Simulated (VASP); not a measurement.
# ZnSiAsN with vdW-DF-cx: from relaxation to properties, part 3 of 4

Wanted: the relaxed cell of ZnSiAsN and its properties. The cell is invented: it takes the structure of a Materials Project entry for ZnSiAs2 (space group 160 there), with some of its atoms replaced by other elements, volume scaled by an estimate. It may not be a known or stable phase. The atoms of the start are displaced at random from the sites of a R3m cell.

VASP 6.6.1; vdW-DF-cx; plane waves and PAW (As, Zn, Si, N); invented cell.

So far, gap on the k-mesh (eV): step 3 (full relaxation (vdW-DF-cx)) 0.647; step 4 (density, ELF and potential (vdW-DF-cx)) 0.647.

### 5. Band structure (vdW-DF-cx)

The mesh alone shows little of the dispersion and can miss band extrema, so KPOINTS_OPT adds a path through the symmetry points after the self-consistent cycle.

INCAR

```
SYSTEM = ZnSiAsN
PREC = Accurate
ENCUT = 520
EDIFF = 1E-06
NELM = 100
ISMEAR = 0
SIGMA = 0.05
LREAL = .FALSE.
ALGO = Normal
GGA = CX
AGGAC = 0
LUSE_VDW = .TRUE.
LASPH = .TRUE.
NBANDS = 27
LORBIT = 11
LWAVE = .FALSE.
LCHARG = .FALSE.
KPAR = 2
```

POSCAR

```
ZnSiAsN
1.0
    3.0669117700     -1.7709199100      0.0000000000
    3.0669117700      1.7709199100      0.0000000000
   -2.0522288400      0.0000000000      5.8891471700
As Zn Si N
1 1 1 1
Direct
    0.5006410850      0.5006410850      0.4999163890
    0.6427603320      0.6427603320      0.9304868180
    0.1024551410      0.1024551410      0.3061597380
    0.0047254170      0.0047254170      0.0155540540
```

KPOINTS

```
Automatic mesh
0
Gamma
7 7 4
0 0 0
```

KPOINTS_OPT

```
Line mode
16
Line-mode
Reciprocal
  0.00000000   0.00000000   0.00000000 GAMMA
 -0.50000000  -0.50000000   0.00000000 Y

 -0.50000000  -0.50000000   0.00000000 Y
 -0.53002074  -0.53002074   0.18551264 F

 -0.53002074  -0.53002074   0.18551264 F
 -0.50000000  -0.50000000   0.50000000 L

 -0.50000000  -0.50000000   0.50000000 L
 -0.68677627  -0.31322373   0.50000000 I

 -0.31322373   0.31322373   0.50000000 I1
  0.00000000   0.00000000   0.50000000 Z

  0.00000000   0.00000000   0.50000000 Z
 -0.46997926  -0.46997926   0.81448736 F1

 -0.50000000  -0.50000000   0.00000000 Y
 -0.65652194  -0.34347806   0.00000000 X1

 -0.34347806   0.34347806   0.00000000 X
  0.00000000   0.00000000   0.00000000 GAMMA

  0.00000000   0.00000000   0.00000000 GAMMA
 -0.50000000   0.00000000   0.00000000 N

 -0.50000000   0.00000000   0.50000000 M
  0.00000000   0.00000000   0.00000000 GAMMA
```

Potentials, in the order of the species: As, Zn, Si and N (PBE family, release 64).

Started as:

```bash
$ mpirun -np 2 vasp_std
```

Output:

```text
[... set-up lines as in an earlier step ...]
 entering main loop
       N       E                     dE             d eps       ncg     rms          rms(c)
DAV:   1     0.151677197889E+03    0.15168E+03   -0.11130E+04  3240   0.104E+03
DAV:   2    -0.161684517404E+00   -0.15184E+03   -0.13800E+03  3387   0.249E+02
DAV:   3    -0.157884562368E+02   -0.15627E+02   -0.15283E+02  4010   0.754E+01
DAV:   4    -0.161008933523E+02   -0.31244E+00   -0.31169E+00  3770   0.105E+01
DAV:   5    -0.161030311755E+02   -0.21378E-02   -0.21375E-02  3917   0.925E-01    0.107E+01
DAV:   6    -0.136405283715E+02    0.24625E+01   -0.43570E+00  4517   0.421E+01    0.612E+00
DAV:   7    -0.136854118109E+02   -0.44883E-01   -0.19143E+00  3531   0.846E+00    0.360E+00
DAV:   8    -0.136594488769E+02    0.25963E-01   -0.26712E-01  3605   0.297E+00    0.101E+00
DAV:   9    -0.136473318881E+02    0.12117E-01   -0.48337E-02  3731   0.154E+00    0.300E-01
DAV:  10    -0.136481823438E+02   -0.85046E-03   -0.98600E-03  3555   0.521E-01    0.164E-01
DAV:  11    -0.136483481467E+02   -0.16580E-03   -0.75303E-04  3577   0.186E-01    0.556E-02
DAV:  12    -0.136483335302E+02    0.14616E-04   -0.11949E-04  4028   0.916E-02    0.202E-02
DAV:  13    -0.136483454625E+02   -0.11932E-04   -0.35396E-05  3450   0.388E-02    0.792E-03
DAV:  14    -0.136483452170E+02    0.24552E-06   -0.23590E-06  3611   0.170E-02
   1 F= -.13648345E+02 E0= -.13648345E+02  d E =-.641882E-17
 Start KPOINTS_OPT (optional k-point list driver)
k-point batch [1-60\160]
       N       E                     dE             ncg
DAV:   1     0.683425377205E+04   -0.40033E+05     3240
DAV:   2    -0.190062196734E+04   -0.87349E+04     3400
DAV:   3    -0.276499502100E+04   -0.86437E+03     4026
DAV:   4    -0.278018012315E+04   -0.15185E+02     3845
DAV:   5    -0.278027560212E+04   -0.95479E-01     4002
DAV:   6    -0.278027675282E+04   -0.11507E-02     3850
DAV:   7    -0.278027677122E+04   -0.18395E-04     3991
DAV:   8    -0.278027677153E+04   -0.31581E-06     2894
[...]
k-point batch [121-160\160]
       N       E                     dE             ncg
DAV:   1     0.233323846128E+05   -0.11061E+05     2168
DAV:   2     0.173557700174E+05   -0.59766E+04     2243
DAV:   3     0.167263607153E+05   -0.62941E+03     2653
DAV:   4     0.167131732889E+05   -0.13187E+02     2538
DAV:   5     0.167130890789E+05   -0.84210E-01     2640
DAV:   6     0.167130881005E+05   -0.97841E-03     2467
DAV:   7     0.167130880849E+05   -0.15632E-04     2638
DAV:   8     0.167130880846E+05   -0.25416E-06     1851
```

Run time: 2.7 min. Hardware: 2 MPI ranks of AMD EPYC 7R43, shared host; peak memory 0.89 GiB; 5.3 min of CPU time.

OUTCAR, selected parts (step 5):

```text
The static configuration has the point symmetry C_1h.

 Found     60 irreducible k-points:

   k-points           NKPTS =     60   k-points in BZ     NKDIM =     60   number of bands    NBANDS=     27

   NELECT =      26.0000    total number of electrons

 E-fermi :   4.7488

 k-point     1 :       0.0000    0.0000    0.0000
  band No.  band energies     occupation
    ...
      9       2.8441      2.00000
     10       2.8560      2.00000
     11       2.8601      2.00000
     12       4.4680      2.00000
     13       4.4689      2.00000
     14       5.1158      0.00000
     15       7.4287      0.00000
     16       8.4876      0.00000
     17       8.4909      0.00000
     18      11.3949      0.00000
    ...

 k-point     2 :       0.1429    0.0000   -0.0000
  band No.  band energies     occupation
    ...
      9       1.5526      2.00000
     10       2.4859      2.00000
     11       2.5574      2.00000
     12       3.1281      2.00000
     13       4.0023      2.00000
     14       6.0436      0.00000
     15       7.6084      0.00000
     16       9.3602      0.00000
     17       9.5856      0.00000
     18      10.6207      0.00000
    ...

Total vdW correction in eV:      4.6897948

  Total       -0.0051662     -0.0084967     -0.0051016      0.0000000      0.0000000      0.0013616
  in kB       -0.1293906     -0.2128027     -0.1277704      0.0000000      0.0000000      0.0341016
  external PRESSURE =      -0.1566546 kB  Pullay stress =       0.0000000 kB

 POSITION                                       TOTAL-FORCE (eV/Angst)
 -----------------------------------------------------------------------------------
      2.04490      0.00000      2.94408        -0.004987      0.000000      0.003835
      2.03301      0.00000      5.47977         0.006593      0.000000      0.001521
      0.00013      0.00000      1.80302        -0.003534      0.000000     -0.008105
     -0.00294      0.00000      0.09160         0.001928      0.000000      0.002749
 -----------------------------------------------------------------------------------
    total drift:                               -0.000226     -0.000000      0.000584

  FREE ENERGIE OF THE ION-ELECTRON SYSTEM (eV)
  ---------------------------------------------------
  free  energy   TOTEN  =       -13.6483452170 eV

  energy  without entropy=      -13.6483452170  energy(sigma->0) =      -13.64834522

Total vdW correction in eV:      4.6898267

[... 8 parts as in an earlier step ...]

[... 5 further parts left out ...]
```

Within 0.02 Å the cell has space group R3m; at a tight tolerance a small distortion makes it Cm. Spin-orbit coupling is off here; it would split degenerate levels, and it lifts a valence top of As p states by about 0.1 eV.

Numbers from this step:

- bands: 27
- Fermi energy: 4.749 eV
- pressure: -0.01567 GPa
- least gap on mesh and path: 0.6469 eV
- least direct gap on mesh and path: 0.6469 eV

Electronic bands along the path, in eV, zero at the valence-band top; v1 is the highest filled band, c1 the lowest empty one:

```tsv
point	v4	v3	v2	v1	c1	c2	c3	c4
Γ	-1.61	-1.61	0.00	0.00	0.65	2.96	4.02	4.02
0.53 of the way	-3.48	-2.60	-1.54	-0.84	2.10	2.42	4.67	5.61
Y	-3.63	-3.25	-1.30	-1.25	1.19	1.50	3.17	5.54
0.47 of the way	-3.65	-3.23	-1.39	-1.33	1.22	1.57	3.30	5.59
F	-3.71	-3.17	-1.81	-1.41	1.33	1.81	3.75	5.75
0.53 of the way	-3.96	-3.02	-2.85	-1.67	1.58	2.52	4.96	5.51
L	-3.96	-3.41	-2.93	-1.79	1.64	2.99	4.83	5.89
0.47 of the way	-4.32	-3.73	-3.30	-2.20	3.08	3.72	4.67	5.63
I	-4.47	-3.74	-3.29	-1.76	2.52	3.07	4.97	6.55
jump to I1	-4.47	-3.74	-3.29	-1.76	2.52	3.07	4.97	6.55
0.47 of the way	-3.48	-3.21	-1.80	-1.59	3.08	3.36	4.38	4.98
Z	-1.49	-1.49	-0.25	-0.25	2.27	3.51	4.16	4.17
0.53 of the way	-3.51	-2.45	-1.96	-0.90	2.10	3.56	4.11	5.71
F1	-3.71	-3.17	-1.81	-1.41	1.33	1.81	3.75	5.75
jump to Y	-3.63	-3.25	-1.30	-1.25	1.19	1.50	3.17	5.54
0.53 of the way	-4.24	-3.48	-2.52	-1.40	1.71	3.29	3.93	4.62
X1	-4.53	-3.68	-3.40	-1.80	2.47	3.44	4.76	6.39
jump to X	-4.53	-3.68	-3.40	-1.80	2.47	3.44	4.76	6.39
0.47 of the way	-4.20	-3.03	-2.52	-1.32	3.01	4.19	4.52	4.92
Γ	-1.61	-1.61	0.00	0.00	0.65	2.96	4.02	4.02
0.47 of the way	-3.06	-2.28	-1.77	-0.96	2.26	2.70	5.02	5.78
N	-3.95	-3.41	-2.93	-1.79	1.64	2.99	4.84	5.88
jump to M	-3.63	-3.25	-1.30	-1.24	1.18	1.50	3.16	5.54
0.47 of the way	-3.48	-2.60	-1.54	-0.84	2.11	2.42	4.65	5.61
Γ	-1.61	-1.61	0.00	0.00	0.65	2.96	4.02	4.02
```

Of the projections kept (As, Zn, Si, N), the largest for each band there; the rest of the weight can lie on other orbitals:

```tsv
point	v4	v3	v2	v1	c1	c2	c3	c4
Γ	N 0.49	N 0.49	As 0.60	As 0.60	Zn 0.47	As 0.51	Si 0.55	Si 0.55
Y	N 0.57	N 0.32	N 0.45	As 0.46	Zn 0.30	Si 0.45	Zn 0.66	Si 0.45
F	N 0.55	N 0.32	As 0.45	N 0.43	Si 0.30	As 0.39	Zn 0.58	Si 0.44
L	N 0.45	As 0.54	N 0.33	N 0.40	Si 0.40	N 0.42	Zn 0.68	N 0.48
I	Zn 0.35	N 0.47	N 0.54	As 0.48	Si 0.30	As 0.32	N 0.41	Si 0.32
I1	Zn 0.35	N 0.47	N 0.54	As 0.48	Si 0.30	As 0.32	N 0.41	Si 0.32
```

The path finds the gap of the mesh within 0.02 eV, so the mesh comes close to both band edges.

### 6. Total and projected DOS (vdW-DF-cx)

A density of states needs more k-points than a total energy; ISMEAR = -5 takes tetrahedra, and LORBIT projects the states on the PAW spheres. The mesh is finer than in the run before.

INCAR, as its differences from that of step 5:

```diff
@@ -5,3 +5,3 @@
 NELM = 100
-ISMEAR = 0
+ISMEAR = -5
 SIGMA = 0.05
@@ -18 +18,2 @@
 KPAR = 2
+NEDOS = 2001
```

POSCAR is that of step 5.

KPOINTS

```
Automatic mesh
0
Gamma
11 11 6
0 0 0
```

Started as:

```bash
$ mpirun -np 2 vasp_std
```

Output:

```text
[... set-up lines as in an earlier step ...]
 entering main loop
       N       E                     dE             d eps       ncg     rms          rms(c)
DAV:   1     0.151736042109E+03    0.15174E+03   -0.11086E+04 11024   0.104E+03
DAV:   2    -0.427474454336E+00   -0.15216E+03   -0.13904E+03 11474   0.249E+02
DAV:   3    -0.158097645983E+02   -0.15382E+02   -0.15059E+02 13576   0.749E+01
DAV:   4    -0.161088102456E+02   -0.29905E+00   -0.29838E+00 12589   0.103E+01
DAV:   5    -0.161108344430E+02   -0.20242E-02   -0.20239E-02 13429   0.901E-01    0.107E+01
DAV:   6    -0.136496417189E+02    0.24612E+01   -0.44156E+00 15287   0.422E+01    0.612E+00
DAV:   7    -0.136941462440E+02   -0.44505E-01   -0.19113E+00 12027   0.845E+00    0.360E+00
DAV:   8    -0.136682946162E+02    0.25852E-01   -0.26704E-01 12355   0.298E+00    0.101E+00
DAV:   9    -0.136562128923E+02    0.12082E-01   -0.48522E-02 12770   0.153E+00    0.299E-01
DAV:  10    -0.136570527449E+02   -0.83985E-03   -0.97501E-03 12072   0.519E-01    0.164E-01
DAV:  11    -0.136572188412E+02   -0.16610E-03   -0.74841E-04 12260   0.185E-01    0.556E-02
DAV:  12    -0.136572035055E+02    0.15336E-04   -0.12064E-04 13800   0.922E-02    0.202E-02
DAV:  13    -0.136572153149E+02   -0.11809E-04   -0.35227E-05 11874   0.393E-02    0.791E-03
DAV:  14    -0.136572150739E+02    0.24094E-06   -0.24395E-06 12438   0.174E-02
   1 F= -.13657215E+02 E0= -.13657215E+02  d E =0.000000E+00
```

It took 4 min on 2 MPI ranks; peak memory 1.3 GiB; 7.8 min of CPU time.

From OUTCAR (step 6):

```text
   k-points           NKPTS =    204   k-points in BZ     NKDIM =    204   number of bands    NBANDS=     27

   NELECT =      26.0000    total number of electrons

 E-fermi :   4.4830

 k-point     1 :       0.0000    0.0000    0.0000
  band No.  band energies     occupation
    ...
      9       2.8429      2.00000
     10       2.8552      2.00000
     11       2.8593      2.00000
     12       4.4655      2.00000
     13       4.4663      2.00000
     14       5.1156      0.00000
     15       7.4260      0.00000
     16       8.4864      0.00000
     17       8.4897      0.00000
     18      11.3946      0.00000
    ...

Total vdW correction in eV:      4.6888803

  Total       -0.0265781     -0.0293728      0.0232800      0.0000000      0.0000000      0.0014673
  in kB       -0.6656587     -0.7356526      0.5830567      0.0000000      0.0000000      0.0367499
  external PRESSURE =      -0.2727515 kB  Pullay stress =       0.0000000 kB

 POSITION                                       TOTAL-FORCE (eV/Angst)
 -----------------------------------------------------------------------------------
      2.04490      0.00000      2.94408        -0.004901      0.000000      0.016276
      2.03301      0.00000      5.47977         0.006364      0.000000      0.002207
      0.00013      0.00000      1.80302        -0.003472      0.000000     -0.021183
     -0.00294      0.00000      0.09160         0.002009      0.000000      0.002700
 -----------------------------------------------------------------------------------
    total drift:                               -0.000225     -0.000000      0.000597

  FREE ENERGIE OF THE ION-ELECTRON SYSTEM (eV)
  ---------------------------------------------------
  free  energy   TOTEN  =       -13.6572150739 eV

  energy  without entropy=      -13.6572150739  energy(sigma->0) =      -13.65721507

Total vdW correction in eV:      4.6889118

[... 6 parts as in an earlier step ...]

[... 10 further parts left out ...]
```

This step gave:

* irreducible k-points: 204
* free energy (TOTEN): -13.66 eV
* Fermi energy: 4.483 eV
* pressure: -0.02728 GPa
* gap on the k-mesh: 0.6493 eV
* least direct gap on the k-mesh: 0.6493 eV

The density of states has structure finer than the step of the table below, so its rows give means over 0.5 eV, whole bins alone (the curve runs from -4.76 to 8.04 eV). Peaks (eV: height): total -4.31: 3.01, -3.44: 3.63, -1.62: 4.23, 3.42: 2.69, 4.49: 3.06, 5.48: 3.11, 7.75: 3.65; Zn d -4.31: 0.331, -3.44: 0.351, -1.62: 0.276, 7.75: 0.0966.

States under -4.8 eV and over 8.0 eV are left out, among them most of the Zn d (centred near -6.4 eV) states. The density of states by energy, zero at the valence-band top; means over each step; values in states/eV/cell:

```tsv
energy (eV)	total	Zn d
-4.5	1.45	0.189
-4.0	2.17	0.251
-3.5	2.98	0.280
-3.0	2.28	0.180
-2.5	1.71	0.127
-2.0	2.41	0.160
-1.5	3.02	0.186
-1.0	0.927	0.0525
-0.5	0.499	0.0218
0.0	0.0701	0.00280
0.5	1.6e-4	1.2e-6
1.0	0.0291	7.7e-4
1.5	0.439	0.0117
2.0	1.34	0.0272
2.5	2.15	0.0368
3.0	1.87	0.0295
3.5	2.22	0.0349
4.0	0.938	0.0130
4.5	2.34	0.0284
5.0	1.99	0.0309
5.5	2.38	0.0424
6.0	1.60	0.0247
6.5	1.97	0.0351
7.0	1.98	0.0408
7.5	2.14	0.0514
```

The gap on this mesh is 0.65 eV.

[end of part 3 of 4]

[Lines on the potential files, build, host, timing and source positions are cut from VASP's logs without a mark.]

[Logs are printed without paths, hosts, clocks, repeated set-up lines and the standing remarks that a program may print on its own settings, such as how far it seeks lower states.]

[Hosts, paths, dates, database ids (printed as entryN), source tags and the programs' standing remarks are cut or masked in the printed files.]

[A measured line is paired with the nearest computed mode of its activity, which favours agreement.]

[In band tables of VASP the shares of atoms and orbitals are scaled to a sum of 1 inside the atoms' spheres.]
